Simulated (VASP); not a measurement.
# Tl3Ge (Pm-3m) in VASP: a series of runs

Tl3Ge is run at these levels: r2SCAN; tasks: single point.

All numbers are computed with VASP 6.6.1; they aren't measurements. Logs are shortened: lines on timing, memory, paths and dates and some standing lists are left out, and cuts for length are marked.

## Step 1: The cell of the first run

The structure is cubic, space group Pm-3m (No. 221). The conventional cell has a = 4.523 Å, b = 4.523 Å, c = 4.523 Å, α = 90.00°, β = 90.00°, γ = 90.00°. Tl (site symmetry 4/mmm) has 8 Tl at 3.20 Å and 4 Ge at 3.20 Å within 4.2 Å. Within 4.2 Å of Ge (site symmetry m-3m) lie 12 Tl at 3.20 Å.

## Step 2: Single point, r2SCAN

File POSCAR:

```
Tl3Ge
1.0
    4.5232487296      0.0000000000      0.0000000000
    0.0000000000      4.5232487296      0.0000000000
    0.0000000000      0.0000000000      4.5232487296
Tl Ge
3 1
Direct
    0.0000000000      0.5000000000      0.5000000000
    0.5000000000      0.0000000000      0.5000000000
    0.5000000000      0.5000000000      0.0000000000
    0.0000000000      0.0000000000      0.0000000000
```

File INCAR.step1:

```
SYSTEM = Tl3Ge
ALGO = Normal
EDIFF = 1E-4
ENCUT = 520
GGA = PE
ISMEAR = -1
LASPH = .True.
LCHARG = .False.
LREAL = .False.
LWAVE = .True.
NBANDS = 34
NELM = 60
PREC = Accurate
SIGMA = 0.1
```

File INCAR.step2:

```
SYSTEM = Tl3Ge
ALGO = Normal
EDIFF = 1E-6
ENCUT = 520
ISIF = 2
ISMEAR = -1
ISTART = 1
LASPH = .True.
LCHARG = .False.
LMIXTAU = .True.
LREAL = .False.
LWAVE = .False.
METAGGA = R2SCAN
NBANDS = 34
NELM = 60
PREC = Accurate
SIGMA = 0.1
```

File KPOINTS:

```
k-points
0
Gamma
  5 5 5
  0 0 0
```

Potentials or basis: VASP PAW PBE potentials, release 64 (Tl_d, Ge_d).

On the command line:

```sh
> cat potpaw_PBE.64/Tl_d/POTCAR potpaw_PBE.64/Ge_d/POTCAR > POTCAR
> cp INCAR.step1 INCAR
> mpirun -np 1 vasp_std > vasp.out
> cp INCAR.step2 INCAR
> mpirun -np 1 vasp_std > vasp.out
```

OUTCAR:

```text
SYSTEM = Tl3Ge
   EDIFF = 1E-6
   ENCUT = 520
   ISIF = 2
   ISMEAR = -1
   ISTART = 1
   LASPH = .True.
   LREAL = .False.
   METAGGA = R2SCAN
   NELM = 60
   PREC = Accurate

 ion  position               nearest neighbor table
   1  0.000  0.500  0.500-   2 3.20   3 3.20   4 3.20   3 3.20   4 3.20   2 3.20   4 3.20   4 3.20
                             2 3.20   3 3.20   3 3.20   2 3.20
   2  0.500  0.000  0.500-   1 3.20   3 3.20   4 3.20   3 3.20   4 3.20   1 3.20   3 3.20   3 3.20
                             1 3.20   4 3.20   4 3.20   1 3.20
   3  0.500  0.500  0.000-   1 3.20   2 3.20   4 3.20   1 3.20   2 3.20   2 3.20   4 3.20   2 3.20
                             1 3.20   4 3.20   1 3.20   4 3.20
   4  0.000  0.000  0.000-   1 3.20   2 3.20   3 3.20   1 3.20   2 3.20   1 3.20   3 3.20   1 3.20
                             2 3.20   3 3.20   2 3.20   3 3.20

  LATTYP: Found a simple cubic cell.
 ALAT       =     4.5232487296

  Lattice vectors:

 A1 = (   4.5232487296,   0.0000000000,   0.0000000000)
 A2 = (   0.0000000000,   4.5232487296,   0.0000000000)
 A3 = (   0.0000000000,   0.0000000000,   4.5232487296)

Analysis of symmetry for initial positions (statically):
=====================================================================
 Subroutine PRICEL returns:
 Original cell was already a primitive cell.

 Routine SETGRP: Setting up the symmetry group for a
 simple cubic supercell.

 Subroutine GETGRP returns: Found 48 space group operations
 (whereof 48 operations were pure point group operations)
 out of a pool of 48 trial point group operations.

The static configuration has the point symmetry O_h .

Analysis of symmetry for dynamics (positions and initial velocities):
=====================================================================
 Subroutine PRICEL returns:
 Original cell was already a primitive cell.

 Routine SETGRP: Setting up the symmetry group for a
 simple cubic supercell.

 Subroutine GETGRP returns: Found 48 space group operations
 (whereof 48 operations were pure point group operations)
 out of a pool of 48 trial point group operations.

The dynamic configuration has the point symmetry O_h .

 Subroutine INISYM returns: Found 48 space group operations
 (whereof 48 operations are pure point group operations),
 and found     1 'primitive' translations

----------------------------------------------------------------------------------------

                                     Primitive cell

  volume of cell :      92.5447

  direct lattice vectors                    reciprocal lattice vectors
     4.523248730  0.000000000  0.000000000     0.221080038  0.000000000  0.000000000
     0.000000000  4.523248730  0.000000000     0.000000000  0.221080038  0.000000000
     0.000000000  0.000000000  4.523248730     0.000000000  0.000000000  0.221080038

  length of vectors
     4.523248730  4.523248730  4.523248730     0.221080038  0.221080038  0.221080038

  position of ions in fractional coordinates (direct lattice)
     0.000000000  0.500000000  0.500000000
     0.500000000  0.000000000  0.500000000
     0.500000000  0.500000000  0.000000000
     0.000000000  0.000000000  0.000000000

  ion indices of the primitive-cell ions
   primitive index   ion index
                 1           1
                 2           2
                 3           3
                 4           4

----------------------------------------------------------------------------------------

 KPOINTS: k-points

Automatic generation of k-mesh.
 Grid dimensions read from file:
 generate k-points for:    5    5    5

 Generating k-lattice:

  Cartesian coordinates                     Fractional coordinates (reciprocal lattice)
     0.044216008  0.000000000  0.000000000     0.200000000  0.000000000  0.000000000
     0.000000000  0.044216008  0.000000000     0.000000000  0.200000000  0.000000000
     0.000000000  0.000000000  0.044216008     0.000000000  0.000000000  0.200000000

  Length of vectors
     0.044216008  0.044216008  0.044216008

  Shift w.r.t. Gamma in fractional coordinates (k-lattice)
     0.000000000  0.000000000  0.000000000

 Subroutine IBZKPT returns following result:
 ===========================================

 Found     10 irreducible k-points:

 Following reciprocal coordinates:
            Coordinates               Weight
  0.000000  0.000000  0.000000      1.000000
  0.200000  0.000000  0.000000      6.000000
  0.400000  0.000000  0.000000      6.000000
  0.200000  0.200000  0.000000     12.000000
  0.400000  0.200000  0.000000     24.000000
  0.400000  0.400000  0.000000     12.000000
  0.200000  0.200000  0.200000      8.000000
  0.400000  0.200000  0.200000     24.000000
  0.400000  0.400000  0.200000     24.000000
  0.400000  0.400000  0.400000      8.000000
   k-points           NKPTS =     10   k-points in BZ     NKDIM =     10   number of bands    NBANDS=     34
[... 28 lines left out ...]
   NELECT =      53.0000    total number of electrons
   NUPDOWN=      -1.0000    fix difference up-down
   EMIN   =  10.00;   EMAX   =-10.00  energy-range for DOS
   EFERMI =   0.00;   METHOD = LEGACY
   ISMEAR =    -1;   SIGMA  =   0.10  broadening in eV -4-tet -1-fermi 0-gaus
   EFERMI_NEDOS =   21; number of points for ismear=-14 and -15
   IALGO  =     38    algorithm
   IMIX   =      4    mixing-type and parameters
     AMIX     =   0.40;   BMIX     =  1.00
     AMIX_MAG =   1.60;   BMIX_MAG =  1.00
  volume/ion in A,a.u.               =      23.14       156.13
  Fermi-wavevector in a.u.,A,eV,Ry     =   1.359512  2.569105 25.147272  1.848272
  Thomas-Fermi vector in A             =   2.486253
   LORBIT       =      0    0 simple, 1 ext, 2 COOP (PROOUT), +10 PAW based schemes
   METAGGA = R2SCAN    functional components
   LHFCALC =     F    Hartree Fock is set to
   AEXX    =    0.0000 exact exchange contribution
   IVDW    =     0    specifies the selected vdW correction
   LEPSILON=     F    determine dielectric tensor
   LRPA    =     F    only Hartree local field effects (RPA)
 non-spin polarized calculation
  energy-cutoff  :      520.00
  volume of cell :       92.54
 maximum number of plane-waves:      2517
 NGX is ok and might be reduce to    36
   NGX = 17   NGY = 17   NGZ = 17

 number of electron      52.9999999 magnetization

 Free energy of the ion-electron system (eV)
  ---------------------------------------------------
  ext. energy  EPLUGINS =         0.00000000
  ---------------------------------------------------
  free energy    TOTEN  =      -172.00812124 eV

  energy without entropy =     -171.93526480  energy(sigma->0) =     -171.97169302

 E-fermi :   7.9687     XC(G=0): -11.8681

 val. band max:        7.9056396072   @ k =   0.4000   0.2000   0.0000
 cond. band min:       7.9956188552   @ k =   0.2000   0.2000   0.0000
 fundamental gap:      0.0899792480
 Fermi energy:         7.9687015356

 k-point     1 :       0.0000    0.0000    0.0000
  band No.  band energies     occupation
      1     -17.3584      2.00000
      2     -17.3584      2.00000
      3     -17.3584      2.00000
      4     -17.3571      2.00000
      5     -17.3571      2.00000
      6      -5.1445      2.00000
[... 26 lines left out ...]
     33      13.0986      0.00000
     34      16.5120      0.00000

 k-point     2 :       0.2000    0.0000    0.0000
  band No.  band energies     occupation
      1     -17.3584      2.00000
      2     -17.3584      2.00000
      3     -17.3584      2.00000
      4     -17.3569      2.00000
      5     -17.3564      2.00000
      6      -5.0420      2.00000
[... 26 lines left out ...]
     33      12.8213      0.00000
     34      16.7138      0.00000

 k-point     3 :       0.4000    0.0000    0.0000
  band No.  band energies     occupation
      1     -17.3583      2.00000
      2     -17.3582      2.00000
      3     -17.3582      2.00000
      4     -17.3567      2.00000
      5     -17.3554      2.00000
      6      -4.9155      2.00000
[... 26 lines left out ...]
     33      13.7682      0.00000
     34      15.7227      0.00000
[... 186 lines left out ...]
 k-point     9 :       0.4000    0.4000    0.2000
  band No.  band energies     occupation
      1     -17.3591      2.00000
      2     -17.3586      2.00000
      3     -17.3585      2.00000
      4     -17.3555      2.00000
      5     -17.3545      2.00000
      6      -4.8269      2.00000
[... 26 lines left out ...]
     33      15.5368      0.00000
     34      15.5499      0.00000

 k-point    10 :       0.4000    0.4000    0.4000
  band No.  band energies     occupation
      1     -17.3591      2.00000
      2     -17.3591      2.00000
      3     -17.3591      2.00000
      4     -17.3546      2.00000
      5     -17.3546      2.00000
      6      -4.9580      2.00000
[... 26 lines left out ...]
     33      16.5268      0.00000
     34      17.7581      0.00000

------------------------ aborting loop because EDIFF is reached ----------------------------------------

  FORCE on cell =-STRESS in cart. coord.  units (eV):
  Direction    XX          YY          ZZ          XY          YZ          ZX
  --------------------------------------------------------------------------------------
  -------------------------------------------------------------------------------------
  Total        5.7931400      5.7931400      5.7931400     -0.0000000      0.0000000      0.0000000
  in kB      100.2935950    100.2935950    100.2935950     -0.0000000      0.0000000      0.0000000
  external PRESSURE =     100.2935950 kB  Pullay stress =       0.0000000 kB

 VOLUME and BASIS-vectors are now :
 -----------------------------------------------------------------------------
  energy-cutoff  :      520.00
  volume of cell :       92.54
      direct lattice vectors                 reciprocal lattice vectors
     4.523248730  0.000000000  0.000000000     0.221080038  0.000000000  0.000000000
     0.000000000  4.523248730  0.000000000     0.000000000  0.221080038  0.000000000
     0.000000000  0.000000000  4.523248730     0.000000000  0.000000000  0.221080038

 POSITION                                       TOTAL-FORCE (eV/Angst)
 -----------------------------------------------------------------------------------
      0.00000      2.26162      2.26162         0.000000      0.000000      0.000000
      2.26162      0.00000      2.26162         0.000000      0.000000      0.000000
      2.26162      2.26162      0.00000         0.000000      0.000000      0.000000
      0.00000      0.00000      0.00000         0.000000      0.000000      0.000000
 -----------------------------------------------------------------------------------
    total drift:                                0.000000      0.000000      0.000000

  FREE ENERGIE OF THE ION-ELECTRON SYSTEM (eV)
  ---------------------------------------------------
  free  energy   TOTEN  =      -172.0081212382 eV

  energy  without entropy=     -171.9352648022  energy(sigma->0) =     -171.97169302
```

It took 61 s on 1 thread of Intel Xeon Platinum 8559C (Emerald Rapids), shared host; peak memory 0.22 GiB.

What came out:

| Item | Value |
| --- | --- |
| Free energy | -172.0081 eV |
| Pressure | 10.0 GPa |

Levels at points of the mesh, in eV from the Fermi level:
```tsv
k point	band 22	band 23	band 24	band 25	band 26	band 27	band 28	band 29	band 30	band 31
(0.00, 0.00, 0.00)	-5.17	-3.24	-3.24	-3.04	-3.04	-3.04	3.05	3.05	3.05	5.13
```

Caveat: the PAW data sets were made with another functional, which shifts forces and pressure a little; spin-orbit coupling is left out, which moves the levels of the heavy elements.

## Step 3: Single point, r2SCAN

This run uses another cell than the first one, of 24.79 Å³/atom, 1.071 times its volume.

File POSCAR:

```
Tl3Ge
1.0
    4.6283692377      0.0000000000      0.0000000000
    0.0000000000      4.6283692377      0.0000000000
    0.0000000000      0.0000000000      4.6283692377
Tl Ge
3 1
Direct
    0.0000000000      0.5000000000      0.5000000000
    0.5000000000      0.0000000000      0.5000000000
    0.5000000000      0.5000000000      0.0000000000
    0.0000000000      0.0000000000      0.0000000000
```

File INCAR.step1:

```
ALGO = Normal
EDIFF = 1E-4
ENCUT = 520
GGA = PE
ISMEAR = -1
LASPH = T
LCHARG = F
LREAL = F
LWAVE = T
NBANDS = 34
NELM = 100
PREC = Accurate
SIGMA = 0.1
```

File INCAR.step2:

```
ALGO = Normal
EDIFF = 1E-7
ENCUT = 520
ISIF = 2
ISMEAR = -1
ISTART = 1
LASPH = T
LCHARG = F
LMIXTAU = T
LREAL = F
LWAVE = F
METAGGA = R2SCAN
NBANDS = 34
NELM = 100
PREC = Accurate
SIGMA = 0.1
```

File KPOINTS:

```
k-points
0
Gamma
  5 5 5
```

Potentials or basis: VASP PAW PBE potentials, release 64 (Tl_d, Ge_d).

On the command line:

```sh
> cat potpaw_PBE.64/Tl_d/POTCAR potpaw_PBE.64/Ge_d/POTCAR > POTCAR
> cp INCAR.step1 INCAR
> mpirun -np 1 vasp_std > vasp.out
> cp INCAR.step2 INCAR
> mpirun -np 1 vasp_std > vasp.out
```

Wall time 73 s (1 thread of Intel Xeon Platinum 8559C (Emerald Rapids), shared host); peak memory 0.22 GiB.

It converged, with:

| Item | Value |
| --- | --- |
| Free energy | -172.3146 eV |
| Pressure | 5.0 GPa |

Levels at points of the mesh, in eV from the Fermi level:
```tsv
k point	band 23	band 24	band 25	band 26	band 27	band 28	band 29	band 30	band 31	band 32
(0.00, 0.00, 0.00)	-3.37	-3.37	-2.69	-2.69	-2.69	3.01	3.01	3.01	5.01	5.01
```

Caveat: the PAW data sets were made with another functional, which shifts forces and pressure a little; spin-orbit coupling is left out, which moves the levels of the heavy elements.

## Step 4: Single point, r2SCAN

This run uses another cell than the first one, of 26.18 Å³/atom, 1.131 times its volume.

File POSCAR:

```
Tl3Ge
1.0
    4.7133952378      0.0000000000      0.0000000000
    0.0000000000      4.7133952378      0.0000000000
    0.0000000000      0.0000000000      4.7133952378
Tl Ge
3 1
Direct
    0.0000000000      0.5000000000      0.5000000000
    0.5000000000      0.0000000000      0.5000000000
    0.5000000000      0.5000000000      0.0000000000
    0.0000000000      0.0000000000      0.0000000000
```

File INCAR.step1:

```
SYSTEM = Tl3Ge
PREC = Accurate ; ENCUT = 520
ISMEAR = -1 ; SIGMA = 0.1
LREAL = .False. ; LASPH = .True.
NELM = 100 ; NBANDS = 34
GGA = PE ; ALGO = Normal
EDIFF = 1E-4 ; LWAVE = .True.
LCHARG = .False.
```

File INCAR.step2:

```
SYSTEM = Tl3Ge
PREC = Accurate ; ENCUT = 520
EDIFF = 1E-6 ; ISMEAR = -1
SIGMA = 0.1 ; LREAL = .False.
LASPH = .True. ; NELM = 100
ALGO = Normal ; ISIF = 2
LWAVE = .False. ; LCHARG = .True.
METAGGA = R2SCAN ; LMIXTAU = .True.
LELF = .True. ; LVHAR = .True.
NBANDS = 34 ; ISTART = 1
```

File KPOINTS:

```
regular mesh
0
Gamma
  5 5 5
  0 0 0
```

On the command line:

```sh
> cat potpaw_PBE.64/Tl_d/POTCAR potpaw_PBE.64/Ge_d/POTCAR > POTCAR
> cp INCAR.step1 INCAR
> mpirun -np 1 vasp_std > vasp.out
> cp INCAR.step2 INCAR
> mpirun -np 1 vasp_std > vasp.out
```

Wall time 64 s (1 thread of Intel Xeon Platinum 8559C (Emerald Rapids), shared host); peak memory 0.22 GiB.

Results (log left out):

```
Free energy : -172.4347 eV
Pressure    : 1.9 GPa
```

Levels at points of the mesh, in eV from the Fermi level:
| k point | band 25 | band 26 | band 27 | band 28 | band 29 | band 30 |
| --- | --- | --- | --- | --- | --- | --- |
| (0.00, 0.00, 0.00) | -2.44 | -2.44 | -2.44 | 2.97 | 2.97 | 2.97 |

Caveat: the PAW data sets were made with another functional, which shifts forces and pressure a little; spin-orbit coupling is left out, which moves the levels of the heavy elements.

## Step 5: Single point, r2SCAN

This run uses another cell than the first one, of 27.42 Å³/atom, 1.185 times its volume.

File POSCAR:

```
Tl3Ge
1.0
    4.7866279751      0.0000000000      0.0000000000
    0.0000000000      4.7866279751      0.0000000000
    0.0000000000      0.0000000000      4.7866279751
Tl Ge
3 1
Direct
    0.0000000000      0.5000000000      0.5000000000
    0.5000000000      0.0000000000      0.5000000000
    0.5000000000      0.5000000000      0.0000000000
    0.0000000000      0.0000000000      0.0000000000
```

File INCAR.step1:

```
PREC = Accurate ; ENCUT = 520
ISMEAR = -1 ; SIGMA = 0.1
LREAL = False ; LASPH = True
NELM = 80 ; NBANDS = 34
GGA = PE ; ALGO = Normal
EDIFF = 1E-4 ; LWAVE = True
LCHARG = False
```

File INCAR.step2:

```
PREC = Accurate ; ENCUT = 520
EDIFF = 1E-6 ; ISMEAR = -1
SIGMA = 0.1 ; LREAL = False
LASPH = True ; NELM = 80
ALGO = Normal ; ISIF = 2
LWAVE = False ; LCHARG = True
METAGGA = R2SCAN ; LMIXTAU = True
LELF = True ; LVHAR = True
NBANDS = 34 ; ISTART = 1
```

File KPOINTS:

```
Automatic mesh
0
Gamma
  5 5 5
```

On the command line:

```sh
> cat potpaw_PBE.64/Tl_d/POTCAR potpaw_PBE.64/Ge_d/POTCAR > POTCAR
> cp INCAR.step1 INCAR
> mpirun -np 1 vasp_std > vasp.out
> cp INCAR.step2 INCAR
> mpirun -np 1 vasp_std > vasp.out
```

It took 63 s on 1 thread of Intel Xeon Platinum 8559C (Emerald Rapids), shared host; peak memory 0.22 GiB.

Results (log left out):

- Free energy: -172.4651 eV
- Pressure: -0.1 GPa

Levels at points of the mesh, in eV from the Fermi level:
```tsv
k point	band 25	band 26	band 27	band 28	band 29	band 30
(0.00, 0.00, 0.00)	-2.24	-2.24	-2.24	2.93	2.93	2.93
```

Caveat: the PAW data sets were made with another functional, which shifts forces and pressure a little; spin-orbit coupling is left out, which moves the levels of the heavy elements.

## Step 6: Single point, r2SCAN

This run uses another cell than the first one, of 29.08 Å³/atom, 1.257 times its volume.

File POSCAR:

```
Tl3Ge
1.0
    4.8812550666      0.0000000000      0.0000000000
    0.0000000000      4.8812550666      0.0000000000
    0.0000000000      0.0000000000      4.8812550666
Tl Ge
3 1
Direct
    0.0000000000      0.5000000000      0.5000000000
    0.5000000000      0.0000000000      0.5000000000
    0.5000000000      0.5000000000      0.0000000000
    0.0000000000      0.0000000000      0.0000000000
```

File INCAR.step1:

```
SYSTEM = Tl3Ge
PREC = Accurate ; ENCUT = 520
ISMEAR = -1 ; SIGMA = 0.1
LREAL = .FALSE. ; LASPH = .TRUE.
NELM = 80 ; NBANDS = 34
GGA = PE ; ALGO = Normal
EDIFF = 1E-4 ; LWAVE = .TRUE.
LCHARG = .FALSE.
```

File INCAR.step2:

```
SYSTEM = Tl3Ge
PREC = Accurate ; ENCUT = 520
EDIFF = 1E-7 ; ISMEAR = -1
SIGMA = 0.1 ; LREAL = .FALSE.
LASPH = .TRUE. ; NELM = 80
ALGO = Normal ; ISIF = 2
LWAVE = .FALSE. ; LCHARG = .FALSE.
METAGGA = R2SCAN ; LMIXTAU = .TRUE.
NBANDS = 34 ; ISTART = 1
```

File KPOINTS:

```
Automatic mesh
0
G
  5 5 5
  0 0 0
```

Potentials or basis: VASP PAW PBE potentials, release 64 (Tl_d, Ge_d).

On the command line:

```sh
> cat potpaw_PBE.64/Tl_d/POTCAR potpaw_PBE.64/Ge_d/POTCAR > POTCAR
> cp INCAR.step1 INCAR
> mpirun -np 1 vasp_std > vasp.out
> cp INCAR.step2 INCAR
> mpirun -np 1 vasp_std > vasp.out
```

Wall time 77 s (1 thread of Intel Xeon Platinum 8559C (Emerald Rapids), shared host); peak memory 0.22 GiB.

Results (log left out):

| Item | Value |
| --- | --- |
| Free energy | -172.4231 eV |
| Pressure | -2.0 GPa |

Levels at points of the mesh, in eV from the Fermi level:
```tsv
k point	band 25	band 26	band 27	band 28	band 29	band 30
(0.00, 0.00, 0.00)	-2.02	-2.02	-2.02	2.85	2.85	2.85
```

Caveat: the PAW data sets were made with another functional, which shifts forces and pressure a little; spin-orbit coupling is left out, which moves the levels of the heavy elements.

## Step 7: Summary

| cell | gap on the mesh (eV) | pressure (GPa) |
| --- | --- | --- |
| a = 4.523 Å, 4 atoms | none | 10.0 |
| a = 4.628 Å, 4 atoms | none | 5.0 |
| a = 4.713 Å, 4 atoms | none | 1.9 |
| a = 4.787 Å, 4 atoms | none | -0.1 |
| a = 4.881 Å, 4 atoms | none | -2.0 |

Alike in all rows: task single point; level r2SCAN; potentials or basis VASP PAW PBE potentials, release 64 (Tl_d, Ge_d); no spin polarisation; k mesh 5 × 5 × 5; cutoff (eV) 520; smearing fermi-dirac 0.1 eV.

Caveats: the PAW data sets were made with another functional, which shifts forces and pressure a little; spin-orbit coupling is left out, which moves the levels of the heavy elements.

Absolute energies hang on the potentials; compare differences alone.
